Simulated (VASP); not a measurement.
# PIr2 (Fm-3m) in VASP: further runs

Runs on PIr2. Level: r2SCAN. Tasks: single point.

All numbers are computed with VASP 6.6.1; they aren't measurements. Logs are shortened: lines on timing, memory, paths and dates and some standing lists are left out, and cuts for length are marked.

### 1 The cell of the first run

Symmetry: Fm-3m, No. 225, cubic system. Conventional cell: a = 5.434 Å, b = 5.434 Å, c = 5.434 Å, α = 90.00°, β = 90.00°, γ = 90.00°. P (site symmetry m-3m) has 8 Ir at 2.35 Å within 3.1 Å. Within 3.1 Å of Ir (site symmetry -43m) lie 4 P at 2.35 Å and 6 Ir at 2.72 Å.

### 2 Single point, r2SCAN (13.37 Å³/atom)

File POSCAR:

```
PIr2
1.0
    0.0000000000      2.7172217730      2.7172217730
    2.7172217730      0.0000000000      2.7172217730
    2.7172217730      2.7172217730      0.0000000000
P Ir
1 2
Direct
    0.0000000000      0.0000000000      0.0000000000
    0.2500000000      0.2500000000      0.2500000000
    0.7500000000      0.7500000000      0.7500000000
```

File INCAR.step1:

```
SYSTEM = PIr2
PREC = Accurate
ENCUT = 520
ISMEAR = 0
SIGMA = 0.1
LREAL = .False.
LASPH = .True.
NELM = 80
NBANDS = 18
GGA = PE
ALGO = Normal
EDIFF = 1E-4
LWAVE = .True.
LCHARG = .False.
```

File INCAR.step2:

```
SYSTEM = PIr2
PREC = Accurate
ENCUT = 520
EDIFF = 1E-6
ISMEAR = 0
SIGMA = 0.1
LREAL = .False.
LASPH = .True.
NELM = 80
ALGO = Normal
ISIF = 2
LWAVE = .False.
LCHARG = .True.
METAGGA = R2SCAN
LMIXTAU = .True.
LELF = .True.
LVHAR = .True.
NBANDS = 18
ISTART = 1
```

File KPOINTS:

```
Automatic mesh
0
Gamma
  14 14 14
  0 0 0
```

Potentials or basis: VASP PAW PBE potentials, release 64 (P, Ir).

The run is started by

```bash
$ cat potpaw_PBE.64/P/POTCAR potpaw_PBE.64/Ir/POTCAR > POTCAR
$ cp INCAR.step1 INCAR
$ mpirun -np 1 vasp_std > vasp.out
$ cp INCAR.step2 INCAR
$ mpirun -np 1 vasp_std > vasp.out
```

OUTCAR:

```text
SYSTEM = PIr2
   PREC = Accurate
   ENCUT = 520
   EDIFF = 1E-6
   ISMEAR = 0
   LREAL = .False.
   LASPH = .True.
   NELM = 80
   ISIF = 2
   METAGGA = R2SCAN
   ISTART = 1

 ion  position               nearest neighbor table
   1  0.000  0.000  0.000-   3 2.35   3 2.35   3 2.35   2 2.35   2 2.35   2 2.35   3 2.35   2 2.35

   2  0.250  0.250  0.250-   1 2.35   1 2.35   1 2.35   1 2.35   3 2.72   3 2.72   3 2.72   3 2.72
                             3 2.72   3 2.72
   3  0.750  0.750  0.750-   1 2.35   1 2.35   1 2.35   1 2.35   2 2.72   2 2.72   2 2.72   2 2.72
                             2 2.72   2 2.72

  LATTYP: Found a face centered cubic cell.
 ALAT       =     5.4344435460

  Lattice vectors:

 A1 = (   0.0000000000,   2.7172217730,   2.7172217730)
 A2 = (   2.7172217730,   0.0000000000,   2.7172217730)
 A3 = (   2.7172217730,   2.7172217730,   0.0000000000)

Analysis of symmetry for initial positions (statically):
=====================================================================
 Subroutine PRICEL returns:
 Original cell was already a primitive cell.

 Routine SETGRP: Setting up the symmetry group for a
 face centered cubic supercell.

 Subroutine GETGRP returns: Found 48 space group operations
 (whereof 48 operations were pure point group operations)
 out of a pool of 48 trial point group operations.

The static configuration has the point symmetry O_h .

Analysis of symmetry for dynamics (positions and initial velocities):
=====================================================================
 Subroutine PRICEL returns:
 Original cell was already a primitive cell.

 Routine SETGRP: Setting up the symmetry group for a
 face centered cubic supercell.

 Subroutine GETGRP returns: Found 48 space group operations
 (whereof 48 operations were pure point group operations)
 out of a pool of 48 trial point group operations.

The dynamic configuration has the point symmetry O_h .

 Subroutine INISYM returns: Found 48 space group operations
 (whereof 48 operations are pure point group operations),
 and found     1 'primitive' translations

----------------------------------------------------------------------------------------

                                     Primitive cell

  volume of cell :      40.1241

  direct lattice vectors                    reciprocal lattice vectors
     0.000000000  2.717221773  2.717221773    -0.184011480  0.184011480  0.184011480
     2.717221773  0.000000000  2.717221773     0.184011480 -0.184011480  0.184011480
     2.717221773  2.717221773  0.000000000     0.184011480  0.184011480 -0.184011480

  length of vectors
     3.842731883  3.842731883  3.842731883     0.318717233  0.318717233  0.318717233

  position of ions in fractional coordinates (direct lattice)
     0.000000000  0.000000000  0.000000000
     0.250000000  0.250000000  0.250000000
     0.750000000  0.750000000  0.750000000

  ion indices of the primitive-cell ions
   primitive index   ion index
                 1           1
                 2           2
                 3           3

----------------------------------------------------------------------------------------

 KPOINTS: Automatic mesh

Automatic generation of k-mesh.
 Grid dimensions read from file:
 generate k-points for:   14   14   14

 Generating k-lattice:

  Cartesian coordinates                     Fractional coordinates (reciprocal lattice)
    -0.013143677  0.013143677  0.013143677     0.071428571  0.000000000  0.000000000
     0.013143677 -0.013143677  0.013143677     0.000000000  0.071428571  0.000000000
     0.013143677  0.013143677 -0.013143677     0.000000000  0.000000000  0.071428571

  Length of vectors
     0.022765517  0.022765517  0.022765517

  Shift w.r.t. Gamma in fractional coordinates (k-lattice)
     0.000000000  0.000000000  0.000000000

 Subroutine IBZKPT returns following result:
 ===========================================

 Found    104 irreducible k-points:

 Following reciprocal coordinates:
            Coordinates               Weight
  0.000000  0.000000  0.000000      1.000000
  0.071429  0.000000  0.000000      8.000000
  0.142857  0.000000  0.000000      8.000000
  0.214286  0.000000  0.000000      8.000000
  0.285714  0.000000  0.000000      8.000000
  0.357143  0.000000  0.000000      8.000000
[... 16 lines left out ...]
  0.214286  0.142857  0.000000     24.000000
  0.285714  0.142857  0.000000     24.000000
 [... further k-points ...]
   k-points           NKPTS =    104   k-points in BZ     NKDIM =    104   number of bands    NBANDS=     18
   number of dos      NEDOS =    301   number of ions     NIONS =      3
   total plane-waves  NPLWV =  27000
   dimension x,y,z NGX =    30 NGY =   30 NGZ =   30
   dimension x,y,z NGXF=    60 NGYF=   60 NGZF=   60
   ions per type =               1   2
   NGX,Y,Z   is equivalent  to a cutoff of  12.98, 12.98, 12.98 a.u.
   NGXF,Y,Z  is equivalent  to a cutoff of  25.96, 25.96, 25.96 a.u.
 SYSTEM =  PIr2
   PREC   = accura    normal or accurate (medium, high low for compatibility)
   ISTART =      1    job   : 0-new  1-cont  2-samecut
   ICHARG =      0    charge: 1-file 2-atom 10-const
   ISPIN  =      1    spin polarized calculation?
   LNONCOLLINEAR =      F non collinear calculations
   LSORBIT =      F    spin-orbit coupling
   LASPH  =      T    aspherical Exc in radial PAW
   ENCUT  =  520.0 eV  38.22 Ry    6.18 a.u.   7.14  7.14  7.14*2*pi/ulx,y,z
   NELM   =     80;   NELMIN=  2; NELMDL=  0     # of ELM steps
   EDIFF  = 0.1E-05   stopping-criterion for ELM
   LREAL  =      F    real-space projection
   EDIFFG = 0.1E-04   stopping-criterion for IOM
   NSW    =      0    number of steps for IOM
   IBRION =     -1    ionic relax: 0-MD 1-quasi-New 2-CG
   NFREE  =      0    steps in history (QN), initial steepest desc. (CG)
   ISIF   =      2    stress and relaxation
   ISYM   =      2    0-nonsym 1-usesym 2-fastsym
   POTIM  = 0.5000    time-step for ionic-motion
   TEBEG  =    0.0;   TEEND  =   0.0 temperature during run
   PSTRESS=    0.0 pullay stress
   NELECT =      23.0000    total number of electrons
   NUPDOWN=      -1.0000    fix difference up-down
   EMIN   =  10.00;   EMAX   =-10.00  energy-range for DOS
   EFERMI =   0.00;   METHOD = LEGACY
   ISMEAR =     0;   SIGMA  =   0.10  broadening in eV -4-tet -1-fermi 0-gaus
   EFERMI_NEDOS =   21; number of points for ismear=-14 and -15
   IALGO  =     38    algorithm
   IMIX   =      4    mixing-type and parameters
     AMIX     =   0.40;   BMIX     =  1.00
     AMIX_MAG =   1.60;   BMIX_MAG =  1.00
  volume/ion in A,a.u.               =      13.37        90.26
  Fermi-wavevector in a.u.,A,eV,Ry     =   1.359927  2.569890 25.162645  1.849402
  Thomas-Fermi vector in A             =   2.486633
   LORBIT       =      0    0 simple, 1 ext, 2 COOP (PROOUT), +10 PAW based schemes
   METAGGA = R2SCAN    functional components
   LHFCALC =     F    Hartree Fock is set to
   AEXX    =    0.0000 exact exchange contribution
   IVDW    =     0    specifies the selected vdW correction
   LEPSILON=     F    determine dielectric tensor
   LRPA    =     F    only Hartree local field effects (RPA)
 non-spin polarized calculation
 Gauss-broadening in eV      SIGMA  =   0.10
  energy-cutoff  :      520.00
  volume of cell :       40.12
 maximum number of plane-waves:      1106
 NGX is ok and might be reduce to    30
   NGX = 15   NGY = 15   NGZ = 15

 number of electron      23.0000000 magnetization

 Free energy of the ion-electron system (eV)
  ---------------------------------------------------
  ext. energy  EPLUGINS =         0.00000000
  ---------------------------------------------------
  free energy    TOTEN  =      -114.93630258 eV

  energy without entropy =     -114.93355068  energy(sigma->0) =     -114.93492663

 E-fermi :  10.7174     XC(G=0): -14.3742

 val. band max:       10.7061492124   @ k =   0.5000   0.3571   0.1429
 cond. band min:      10.7725739769   @ k =  -0.1429   0.0714   0.0000
 fundamental gap:      0.0664247645
 Fermi energy:        10.7174484222

 k-point     1 :       0.0000    0.0000    0.0000
  band No.  band energies     occupation
      1      -5.0095      2.00000
      2       2.1372      2.00000
      3       2.1372      2.00000
      4       2.1372      2.00000
      5       4.0227      2.00000
      6       4.0227      2.00000
[... 10 lines left out ...]
     17      16.0828      0.00000
     18      16.0828      0.00000

 k-point     2 :       0.0714    0.0000    0.0000
  band No.  band energies     occupation
      1      -4.9367      2.00000
      2       2.1172      2.00000
      3       2.1871      2.00000
      4       2.1871      2.00000
      5       4.0875      2.00000
      6       4.0875      2.00000
[... 10 lines left out ...]
     17      16.5493      0.00000
     18      16.5493      0.00000

 k-point     3 :       0.1429    0.0000    0.0000
  band No.  band energies     occupation
      1      -4.7261      2.00000
      2       2.0713      2.00000
      3       2.3330      2.00000
      4       2.3330      2.00000
      5       4.2809      2.00000
      6       4.2809      2.00000
[... 10 lines left out ...]
     17      17.3967      0.00000
     18      17.3967      0.00000

 k-point     4 :       0.2143    0.0000    0.0000
  band No.  band energies     occupation
      1      -4.4033      2.00000
      2       2.0326      2.00000
      3       2.5624      2.00000
      4       2.5624      2.00000
      5       4.5997      2.00000
      6       4.5997      2.00000
[... 10 lines left out ...]
     17      18.2601      0.00000
     18      18.2601      0.00000

 k-point     5 :       0.2857    0.0000    0.0000
  band No.  band energies     occupation
      1      -4.0150      2.00000
      2       2.0325      2.00000
      3       2.8512      2.00000
      4       2.8512      2.00000
      5       5.0356      2.00000
      6       5.0356      2.00000
[... 10 lines left out ...]
     17      18.9411      0.00000
     18      18.9411      0.00000

 k-point     6 :       0.3571    0.0000    0.0000
  band No.  band energies     occupation
      1      -3.6323      2.00000
      2       2.0823      2.00000
      3       3.1566      2.00000
      4       3.1566      2.00000
      5       5.5697      2.00000
      6       5.5697      2.00000
[... 10 lines left out ...]
     17      19.3460      0.00000
     18      19.3460      0.00000

 k-point     7 :       0.4286    0.0000    0.0000
  band No.  band energies     occupation
      1      -3.3452      2.00000
      2       2.1563      2.00000
      3       3.4065      2.00000
      4       3.4065      2.00000
      5       6.1453      2.00000
      6       6.1453      2.00000
[... 10 lines left out ...]
     17      19.5216      0.00000
     18      19.5216      0.00000

 k-point     8 :       0.5000    0.0000    0.0000
  band No.  band energies     occupation
      1      -3.2376      2.00000
      2       2.1937      2.00000
      3       3.5068      2.00000
      4       3.5068      2.00000
      5       6.4912      2.00000
      6       6.4912      2.00000
[... 10 lines left out ...]
     17      19.5660      0.00000
     18      19.8491      0.00000
[... 229 lines left out ...]
     17      18.0703      0.00000
     18      19.2739      0.00000

 k-point    20 :      -0.1429    0.0714    0.0000
  band No.  band energies     occupation
      1      -4.5708      2.00000
      2       1.9902      2.00000
      3       2.3747      2.00000
      4       2.5751      2.00000
      5       4.3414      2.00000
      6       4.5057      2.00000
[... 10 lines left out ...]
     17      17.3578      0.00000
     18      18.3654      0.00000

 k-point    21 :      -0.0714    0.0714    0.0000
  band No.  band energies     occupation
      1      -4.8182      2.00000
      2       2.0522      2.00000
      3       2.2313      2.00000
      4       2.3460      2.00000
      5       4.1514      2.00000
      6       4.2352      2.00000
[... 10 lines left out ...]
     17      16.7145      0.00000
     18      17.3356      0.00000

 k-point    22 :       0.1429    0.1429    0.0000
  band No.  band energies     occupation
      1      -4.6366      2.00000
      2       1.7662      2.00000
      3       2.5582      2.00000
      4       2.5582      2.00000
      5       4.1915      2.00000
      6       4.4880      2.00000
[... 10 lines left out ...]
     17      17.5844      0.00000
     18      17.5844      0.00000

 k-point    23 :       0.2143    0.1429    0.0000
  band No.  band energies     occupation
      1      -4.4023      2.00000
      2       1.6467      2.00000
      3       2.7759      2.00000
      4       2.7991      2.00000
      5       4.3376      2.00000
      6       4.7463      2.00000
[... 10 lines left out ...]
     17      18.1988      0.00000
     18      18.2233      0.00000

 k-point    24 :       0.2857    0.1429    0.0000
  band No.  band energies     occupation
      1      -4.0772      2.00000
      2       1.6179      2.00000
      3       3.0050      2.00000
      4       3.0886      2.00000
      5       4.6176      2.00000
      6       5.0886      2.00000
[... 10 lines left out ...]
     17      18.8372      0.00000
     18      18.8653      0.00000

 [... further k-points ...]
[... 5 lines left out ...]
  --------------------------------------------------------------------------------------
  -------------------------------------------------------------------------------------
  Total        5.9892957      5.9892957      5.9892957     -0.0000000      0.0000000      0.0000000
  in kB      239.1558918    239.1558918    239.1558918     -0.0000000      0.0000000      0.0000000
  external PRESSURE =     239.1558918 kB  Pullay stress =       0.0000000 kB

 VOLUME and BASIS-vectors are now :
 -----------------------------------------------------------------------------
  energy-cutoff  :      520.00
  volume of cell :       40.12
      direct lattice vectors                 reciprocal lattice vectors
     0.000000000  2.717221773  2.717221773    -0.184011480  0.184011480  0.184011480
     2.717221773  0.000000000  2.717221773     0.184011480 -0.184011480  0.184011480
     2.717221773  2.717221773  0.000000000     0.184011480  0.184011480 -0.184011480

 POSITION                                       TOTAL-FORCE (eV/Angst)
 -----------------------------------------------------------------------------------
      0.00000      0.00000      0.00000         0.000000      0.000000      0.000000
      1.35861      1.35861      1.35861         0.000000      0.000000      0.000000
      4.07583      4.07583      4.07583        -0.000000     -0.000000     -0.000000
 -----------------------------------------------------------------------------------
    total drift:                               -0.000000      0.000000      0.000000

  FREE ENERGIE OF THE ION-ELECTRON SYSTEM (eV)
  ---------------------------------------------------
  free  energy   TOTEN  =      -114.9363025759 eV

  energy  without entropy=     -114.9335506821  energy(sigma->0) =     -114.93492663
```

Run time: 2.9 min. Hardware: 1 thread of AMD EPYC 9R45 (Zen 5), shared host; peak memory 0.19 GiB.

Results:

```yaml
Free_energy: -114.9363 eV
Pressure: 23.9 GPa
Band_gap_on_the_k_mesh: zero (an odd number of electrons rules out a gap without spin polarisation)
```

Levels at points of the mesh, in eV from the Fermi level:
```
           k point  band 9  band 10  band 11  band 12  band 13  band 14  band 15  band 16
(0.00, 0.00, 0.00)   -0.70     0.98     1.92     1.92     4.96     4.96     4.96     5.37
(0.50, 0.00, 0.00)   -3.24    -2.93    -2.93    -2.83     4.61     4.97     4.97     8.85
(0.50, 0.50, 0.00)   -2.86    -1.03    -1.03    -0.14     1.75     2.05     6.18     7.48
```

Caveat: the cell stands under pressure; the PAW data sets were made with another functional, which shifts forces and pressure a little; spin-orbit coupling is left out, which moves the levels of the heavy elements.

[end of part 1 of 2]

The gap in the log of VASP goes by the Fermi energy; the results here count the filled bands.